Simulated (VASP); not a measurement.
# CoPtO₂: DFT+U with U raised in steps

CoPtO₂, R-3m (no. 166), 8 atoms in the cell. PBE, DFT+U, U raised in steps; PAW potentials Pt, Co, O (PBE set).

Hubbard U (eV): Co shell d, U 6; LDAUTYPE: 2; Starting moments (muB): 0, 0, 3, -3, 0, 0, 0, 0.

## Input

INCAR.step1:
```
SYSTEM = CoPtO2
ALGO     = Normal         ! electronic algorithm
AMIX     = 0.2          
AMIX_MAG = 0.8          
BMIX     = 1E-4         
BMIX_MAG = 1E-4         
EDIFF    = 1E-6           ! SCF threshold, eV
ENCUT    = 520            ! plane-wave cutoff, eV
GGA      = PE             ! functional
ISMEAR   = 0              ! smearing method
ISPIN    = 2              ! spin polarisation
ISYM     = 0            
LASPH    = .True.         ! aspherical terms in the spheres
LCHARG   = .True.         ! write CHGCAR
LDAU     = .True.         ! DFT+U
LDAUJ    = 0 0 0        
LDAUL    = -1 2 -1        ! shell
LDAUPRINT= 1            
LDAUTYPE = 2            
LDAUU    = 0 0 0          ! U, eV
LMAXMIX  = 4              ! l up to which the mixer works
LORBIT   = 11             ! projections on sites
LREAL    = .False.        ! projectors in reciprocal space
LWAVE    = .True.         ! write WAVECAR
MAGMOM   = 0 0 3 -3 0 0 0 0 ! initial moments
NELM     = 200            ! most SCF steps
PREC     = Accurate       ! precision mode
SIGMA    = 0.05           ! smearing width, eV
```

INCAR.step2, as INCAR.step1 but for:
```
- LDAUU = 0 0 0
+ ICHARG = 1
+ ISTART = 1
+ LDAUU = 0 1 0
```

INCAR.step3, as INCAR.step2 but for:
```
- LDAUU = 0 1 0
+ LDAUU = 0 2 0
```

INCAR.step4 to INCAR.step7 change the same tags: LDAUU = 0 3 0, 0 4 0, 0 5 0, 0 6 0.

INCAR.step8, as INCAR.step7 but for:
```
- ICHARG = 1
- ISTART = 1
- LCHARG = .True.
- LWAVE = .True.
+ LCHARG = .False.
+ LWAVE = .False.
```

KPOINTS:
```
k-points
0
Gamma
  7 4 7
```

POSCAR:
```
CoPtO2
1.0
   -2.8245398346      0.0000000000      0.0000000000
    0.0000000000     -4.8922465014      0.0000000000
    1.4122699173      0.8153744169      5.9393891094
Pt Co O
2 2 4
Direct
    0.5000000000      0.5000000000      0.0000000000
    0.0000000000      0.0000000000      0.0000000000
    0.2500000000      0.7500000000      0.5000000000
    0.7500000000      0.2500000000      0.5000000000
    0.6683660450      0.5561220150      0.3367320900
    0.1683660450      0.0561220150      0.3367320900
    0.8316339550      0.9438779850      0.6632679100
    0.3316339550      0.4438779850      0.6632679100
```

Commands (each step's output is kept before the next begins):
```
cat potpaw_PBE.64/Pt/POTCAR potpaw_PBE.64/Co/POTCAR potpaw_PBE.64/O/POTCAR > POTCAR
cp INCAR.step1 INCAR
mpirun -np 4 vasp_std > vasp.out
cp INCAR.step2 INCAR
mpirun -np 4 vasp_std > vasp.out
cp INCAR.step3 INCAR
mpirun -np 4 vasp_std > vasp.out
cp INCAR.step4 INCAR
mpirun -np 4 vasp_std > vasp.out
cp INCAR.step5 INCAR
mpirun -np 4 vasp_std > vasp.out
cp INCAR.step6 INCAR
mpirun -np 4 vasp_std > vasp.out
cp INCAR.step7 INCAR
mpirun -np 4 vasp_std > vasp.out
rm WAVECAR CHGCAR CHG
cp INCAR.step8 INCAR
mpirun -np 4 vasp_std > vasp.out
```

## Result

- U at once less U in steps (meV/atom): 115.5
- Gap with U at once (eV): 0.00

U raised in steps, each from the last density and orbitals:

| U (eV) | Gap (eV) | Largest site moment (muB) | SCF steps |
|---|---|---|---|
| 0.0 | 0.00 | 0.00 | 20 |
| 1.0 | 0.00 | 0.00 | 7 |
| 2.0 | 0.00 | 0.00 | 7 |
| 3.0 | 0.00 | 0.00 | 7 |
| 4.0 | 0.00 | 0.00 | 7 |
| 5.0 | 0.00 | 0.00 | 8 |
| 6.0 | 0.00 | 0.00 | 7 |

The moments started antiparallel.

U rises to 6 eV on Co d.

Set at once, the full U ends 115.5 meV/atom above the state reached in steps, so the two are different electronic states.

VASP 6.6.1 took 1371 s on 4 cores (Intel Xeon 6975P-C (Granite Rapids)), a shared host.
